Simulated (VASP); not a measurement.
# FeSi (P2_13) in VASP: further runs

Runs on FeSi. Level: PBEsol. Tasks: relaxation of cell and atoms, single point.

Program: VASP 6.6.1. These are calculated values, not measurements. Logs are shortened: lines on timing, memory, paths and dates and some standing lists are left out, and cuts for length are marked.

## 1. The cell of the first run

It takes space group P2_13 (No. 198, cubic). Conventional cell: a = 4.188 Å, b = 4.188 Å, c = 4.188 Å, α = 90.00°, β = 90.00°, γ = 90.00°. Within 2.9 Å of Fe (site symmetry 3) lie 7 Si at 2.16 to 2.32 Å and 6 Fe at 2.57 Å. Within 2.9 Å of Si (site symmetry 3) lie 7 Fe at 2.16 to 2.32 Å and 6 Si at 2.59 Å.

## 2. Relaxation of cell and atoms, PBEsol, target pressure 50.7 GPa, at which the enthalpy is minimised

INCAR

```
PREC = Accurate ; ENCUT = 600
EDIFF = 1E-7 ; ISMEAR = 0
SIGMA = 0.1 ; LREAL = F
LASPH = T ; NELM = 100
ALGO = Normal ; ISIF = 3
LWAVE = F ; LCHARG = F
GGA = PS ; IBRION = 2
NSW = 80 ; EDIFFG = -0.05
PSTRESS = 507.0
```

KPOINTS

```
Automatic mesh
0
Gamma
  6 6 6
```

POSCAR

```
FeSi
1.0
    4.1883415281      0.0000000000      0.0000000000
    0.0000000000      4.1883415281      0.0000000000
    0.0000000000      0.0000000000      4.1883415281
Fe Si
4 4
Direct
    0.1416827871      0.1416827871      0.1416827871
    0.3583172129      0.8583172129      0.6416827871
    0.6416827871      0.3583172129      0.8583172129
    0.8583172129      0.6416827871      0.3583172129
    0.8433891261      0.8433891261      0.8433891261
    0.6566108739      0.1566108739      0.3433891261
    0.3433891261      0.6566108739      0.1566108739
    0.1566108739      0.3433891261      0.6566108739
```

Potentials or basis: VASP PAW PBE potentials, release 64 (Fe, Si).

Launch:

```console
> cat potpaw_PBE.64/Fe/POTCAR potpaw_PBE.64/Si/POTCAR > POTCAR
> mpirun -np 1 vasp_std > vasp.out
```

OUTCAR:

```text
PREC = Accurate
   ENCUT = 600
   EDIFF = 1E-7
   ISMEAR = 0
   LREAL = F
   LASPH = T
   NELM = 100
   ISIF = 3
   GGA = PS
   IBRION = 2
   NSW = 80
   EDIFFG = -0.05
   PSTRESS = 507.0

 ion  position               nearest neighbor table
   1  0.142  0.142  0.142-   5 2.16   6 2.20   7 2.20   8 2.20   7 2.32   8 2.32   6 2.32   2 2.57
                             4 2.57   2 2.57   4 2.57   3 2.57   3 2.57
   2  0.358  0.858  0.642-   6 2.16   5 2.20   7 2.20   8 2.20   7 2.32   8 2.32   5 2.32   1 2.57
                             3 2.57   1 2.57   3 2.57   4 2.57   4 2.57
   3  0.642  0.358  0.858-   7 2.16   6 2.20   5 2.20   8 2.20   8 2.32   6 2.32   5 2.32   4 2.57
                             2 2.57   2 2.57   4 2.57   1 2.57   1 2.57
   4  0.858  0.642  0.358-   8 2.16   6 2.20   7 2.20   5 2.20   6 2.32   5 2.32   7 2.32   3 2.57
                             1 2.57   1 2.57   3 2.57   2 2.57   2 2.57
   5  0.843  0.843  0.843-   1 2.16   2 2.20   3 2.20   4 2.20   3 2.32   4 2.32   2 2.32   6 2.59
                             7 2.59   8 2.59   6 2.59   8 2.59   7 2.59
   6  0.657  0.157  0.343-   2 2.16   1 2.20   3 2.20   4 2.20   3 2.32   4 2.32   1 2.32   8 2.59
                             5 2.59   5 2.59   7 2.59   7 2.59   8 2.59
   7  0.343  0.657  0.157-   3 2.16   2 2.20   1 2.20   4 2.20   4 2.32   2 2.32   1 2.32   8 2.59
                             5 2.59   8 2.59   6 2.59   6 2.59   5 2.59
   8  0.157  0.343  0.657-   4 2.16   2 2.20   3 2.20   1 2.20   2 2.32   1 2.32   3 2.32   7 2.59
                             5 2.59   7 2.59   5 2.59   6 2.59   6 2.59

  LATTYP: Found a simple cubic cell.
 ALAT       =     4.1883415281

  Lattice vectors:

 A1 = (   4.1883415281,   0.0000000000,   0.0000000000)
 A2 = (   0.0000000000,   4.1883415281,   0.0000000000)
 A3 = (   0.0000000000,   0.0000000000,   4.1883415281)

Analysis of symmetry for initial positions (statically):
=====================================================================
 Subroutine PRICEL returns:
 Original cell was already a primitive cell.

 Routine SETGRP: Setting up the symmetry group for a
 simple cubic supercell.

 Subroutine GETGRP returns: Found 12 space group operations
 (whereof  3 operations were pure point group operations)
 out of a pool of 48 trial point group operations.

The static configuration has the point symmetry C_3 .
 The point group associated with its full space group is T   .

Analysis of symmetry for dynamics (positions and initial velocities):
=====================================================================
 Subroutine PRICEL returns:
 Original cell was already a primitive cell.

 Routine SETGRP: Setting up the symmetry group for a
 simple cubic supercell.

 Subroutine GETGRP returns: Found 12 space group operations
 (whereof  3 operations were pure point group operations)
 out of a pool of 48 trial point group operations.

The dynamic configuration has the point symmetry C_3 .
 The point group associated with its full space group is T   .

 Subroutine INISYM returns: Found 12 space group operations
 (whereof  3 operations are pure point group operations),
 and found     1 'primitive' translations

----------------------------------------------------------------------------------------

                                     Primitive cell

  volume of cell :      73.4727

  direct lattice vectors                    reciprocal lattice vectors
     4.188341528  0.000000000  0.000000000     0.238757989  0.000000000  0.000000000
     0.000000000  4.188341528  0.000000000     0.000000000  0.238757989  0.000000000
     0.000000000  0.000000000  4.188341528     0.000000000  0.000000000  0.238757989

  length of vectors
     4.188341528  4.188341528  4.188341528     0.238757989  0.238757989  0.238757989

  position of ions in fractional coordinates (direct lattice)
     0.141682787  0.141682787  0.141682787
     0.358317213  0.858317213  0.641682787
     0.641682787  0.358317213  0.858317213
     0.858317213  0.641682787  0.358317213
     0.843389126  0.843389126  0.843389126
     0.656610874  0.156610874  0.343389126
     0.343389126  0.656610874  0.156610874
     0.156610874  0.343389126  0.656610874

  ion indices of the primitive-cell ions
   primitive index   ion index
                 1           1
                 2           2
                 3           3
                 4           4
                 5           5
                 6           6
                 7           7
                 8           8

----------------------------------------------------------------------------------------

 KPOINTS: Automatic mesh

Automatic generation of k-mesh.
 Grid dimensions read from file:
 generate k-points for:    6    6    6

 Generating k-lattice:

  Cartesian coordinates                     Fractional coordinates (reciprocal lattice)
     0.039792998  0.000000000  0.000000000     0.166666667  0.000000000  0.000000000
     0.000000000  0.039792998  0.000000000     0.000000000  0.166666667  0.000000000
     0.000000000  0.000000000  0.039792998     0.000000000  0.000000000  0.166666667

  Length of vectors
     0.039792998  0.039792998  0.039792998

  Shift w.r.t. Gamma in fractional coordinates (k-lattice)
     0.000000000  0.000000000  0.000000000

 Subroutine IBZKPT returns following result:
 ===========================================

 Found     24 irreducible k-points:

 Following reciprocal coordinates:
            Coordinates               Weight
  0.000000  0.000000  0.000000      1.000000
  0.166667  0.000000  0.000000      6.000000
  0.333333  0.000000  0.000000      6.000000
  0.500000  0.000000  0.000000      3.000000
  0.166667  0.166667  0.000000     12.000000
  0.333333  0.166667  0.000000     12.000000
[... 16 lines left out ...]
  0.500000  0.500000  0.333333      6.000000
  0.500000  0.500000  0.500000      1.000000
   k-points           NKPTS =     24   k-points in BZ     NKDIM =     24   number of bands    NBANDS=     29
   number of dos      NEDOS =    301   number of ions     NIONS =      8
   total plane-waves  NPLWV =  46656
   dimension x,y,z NGX =    36 NGY =   36 NGZ =   36
   dimension x,y,z NGXF=    72 NGYF=   72 NGZF=   72
   ions per type =               4   4
   NGX,Y,Z   is equivalent  to a cutoff of  14.29, 14.29, 14.29 a.u.
   NGXF,Y,Z  is equivalent  to a cutoff of  28.58, 28.58, 28.58 a.u.
 SYSTEM =  unknown system
   PREC   = accura    normal or accurate (medium, high low for compatibility)
   ISTART =      0    job   : 0-new  1-cont  2-samecut
   ICHARG =      2    charge: 1-file 2-atom 10-const
   ISPIN  =      1    spin polarized calculation?
   LNONCOLLINEAR =      F non collinear calculations
   LSORBIT =      F    spin-orbit coupling
   LASPH  =      T    aspherical Exc in radial PAW
   ENCUT  =  600.0 eV  44.10 Ry    6.64 a.u.   8.37  8.37  8.37*2*pi/ulx,y,z
   NELM   =    100;   NELMIN=  2; NELMDL= -5     # of ELM steps
   EDIFF  = 0.1E-06   stopping-criterion for ELM
   LREAL  =      F    real-space projection
   EDIFFG = -.5E-01   stopping-criterion for IOM
   NSW    =     80    number of steps for IOM
   IBRION =      2    ionic relax: 0-MD 1-quasi-New 2-CG
   NFREE  =      1    steps in history (QN), initial steepest desc. (CG)
   ISIF   =      3    stress and relaxation
   ISYM   =      2    0-nonsym 1-usesym 2-fastsym
   POTIM  = 0.5000    time-step for ionic-motion
   TEBEG  =    0.0;   TEEND  =   0.0 temperature during run
   PSTRESS=  507.0 pullay stress
   NELECT =      48.0000    total number of electrons
   NUPDOWN=      -1.0000    fix difference up-down
   EMIN   =  10.00;   EMAX   =-10.00  energy-range for DOS
   EFERMI =   0.00;   METHOD = LEGACY
   ISMEAR =     0;   SIGMA  =   0.10  broadening in eV -4-tet -1-fermi 0-gaus
   EFERMI_NEDOS =   21; number of points for ismear=-14 and -15
   IALGO  =     38    algorithm
   IMIX   =      4    mixing-type and parameters
     AMIX     =   0.40;   BMIX     =  1.00
     AMIX_MAG =   1.60;   BMIX_MAG =  1.00
  volume/ion in A,a.u.               =       9.18        61.98
  Fermi-wavevector in a.u.,A,eV,Ry     =   1.420517  2.684388 27.454775  2.017869
  Thomas-Fermi vector in A             =   2.541424
   LORBIT       =      0    0 simple, 1 ext, 2 COOP (PROOUT), +10 PAW based schemes
   GGA     = PS    functional components
   LHFCALC =     F    Hartree Fock is set to
   AEXX    =    0.0000 exact exchange contribution
   IVDW    =     0    specifies the selected vdW correction
   LEPSILON=     F    determine dielectric tensor
   LRPA    =     F    only Hartree local field effects (RPA)
 conjugate gradient relaxation of ions
 non-spin polarized calculation
 Gauss-broadening in eV      SIGMA  =   0.10
  energy-cutoff  :      600.00
  volume of cell :       73.47
 maximum number of plane-waves:      2470
 NGX is ok and might be reduce to    36
   NGX = 17   NGY = 17   NGZ = 17

--------------------------------------- Ionic step        1  -------------------------------------------

 number of electron      48.0000007 magnetization

 Free energy of the ion-electron system (eV)
  ---------------------------------------------------
  ext. energy  EPLUGINS =         0.00000000
  ---------------------------------------------------
  free energy    TOTEN  =       -62.12063956 eV

  energy without entropy =      -62.10492094  energy(sigma->0) =      -62.11278025

------------------------ aborting loop because EDIFF is reached ----------------------------------------

  FORCE on cell =-STRESS in cart. coord.  units (eV):
  Direction    XX          YY          ZZ          XY          YZ          ZX
  --------------------------------------------------------------------------------------
  -------------------------------------------------------------------------------------
  Total       23.8958645     23.8958645     23.8958645      0.0000000      0.0000000      0.0000000
  in kB      521.0831935    521.0831935    521.0831935      0.0000000      0.0000000      0.0000000
  external PRESSURE =      14.0831935 kB  Pullay stress =     507.0000000 kB
[... 73 lines left out ...]
  enthalpy is  TOTEN    =       -38.8636359919 eV   P V=       23.5227416644

--------------------------------------- Ionic step        3  -------------------------------------------

 number of electron      48.0000007 magnetization

 Free energy of the ion-electron system (eV)
  ---------------------------------------------------
  ext. energy  EPLUGINS =         0.00000000
  ---------------------------------------------------
  free energy    TOTEN  =       -62.19569693 eV

  energy without entropy =      -62.17975146  energy(sigma->0) =      -62.18772419

 E-fermi :  12.1592     XC(G=0): -13.8067

 val. band max:       12.0945961432   @ k =   0.5000   0.0000   0.0000
 cond. band min:      12.2381074576   @ k =   0.3333   0.1667   0.1667
 fundamental gap:      0.1435113144
 Fermi energy:        12.1591713148

 k-point     1 :       0.0000    0.0000    0.0000
  band No.  band energies     occupation
      1      -2.6263      2.00000
      2       3.3178      2.00000
      3       3.3178      2.00000
      4       3.3178      2.00000
      5       6.2329      2.00000
      6       6.2329      2.00000
[... 792 lines left out ...]
  FREE ENERGIE OF THE ION-ELECTRON SYSTEM (eV)
  ---------------------------------------------------
  free  energy   TOTEN  =       -62.1956969278 eV

  energy  without entropy=      -62.1797514568  energy(sigma->0) =      -62.18772419

  enthalpy is  TOTEN    =       -38.8717401032 eV   P V=       23.3239568246

 reached required accuracy - stopping structural energy minimisation
```

It took 4 min on 1 thread of Intel Xeon 8259CL, shared host; peak memory 0.24 GiB.

What came out:

| Item | Value |
| --- | --- |
| Free energy | -62.1957 eV |
| Relaxed volume | 9.21 Å³/atom |
| Relaxed cell | a = 4.193 Å, b = 4.193 Å, c = 4.193 Å, α = 90.00°, β = 90.00°, γ = 90.00° |
| Space group after relaxing (to 0.1 Å) | P2_13 (No. 198) |
| Energy change on relaxing (the run minimises the enthalpy) | -9.4 meV/atom |
| Ionic steps | 3 |
| Pressure after relaxing | 50.6 GPa |
| Largest force after relaxing | 0.033 eV/Å |
| Band gap on the k mesh | 0.14 eV (least direct gap 0.16 eV) |

Forces on the atoms (eV/Å):
```
Fe   0.019  0.019  0.019
Fe  -0.019 -0.019  0.019
Fe   0.019 -0.019 -0.019
Fe  -0.019  0.019 -0.019
Si  -0.010 -0.010 -0.010
Si   0.010  0.010 -0.010
Si  -0.010  0.010  0.010
Si   0.010 -0.010  0.010
```

Step by step:
| step | energy change (eV) | largest force (eV/Å) | pressure (GPa) | volume (Å³) |
| --- | --- | --- | --- | --- |
| 1 | 0.0000 | 0.0645 | 52.11 | 73.47 |
| 2 | -0.2657 | 0.0483 | 46.71 | 74.33 |
| 3 | -0.0751 | 0.0330 | 50.62 | 73.71 |

Final structure:
```xyz
8
Lattice="4.1928 0.0000 0.0000 0.0000 4.1928 0.0000 0.0000 0.0000 4.1928" Properties=species:S:1:pos:R:3 pbc="T T T"
Fe    0.5945    0.5945    0.5945
Fe    1.5018    3.5982    2.6909
Fe    2.6909    1.5018    3.5982
Fe    3.5982    2.6909    1.5018
Si    3.5360    3.5360    3.5360
Si    2.7532    0.6568    1.4396
Si    1.4396    2.7532    0.6568
Si    0.6568    1.4396    2.7532
```

Caveat: the cell is relaxed towards a set pressure, so the run minimises the enthalpy, not the energy; the PAW data sets were made with another functional, which shifts forces and pressure a little; the relaxation stopped at a loose force limit of 0.05 eV/Å, so its end isn't a converged minimum. A k mesh can miss the band edges.

(Part 1 of 2 ends here.)
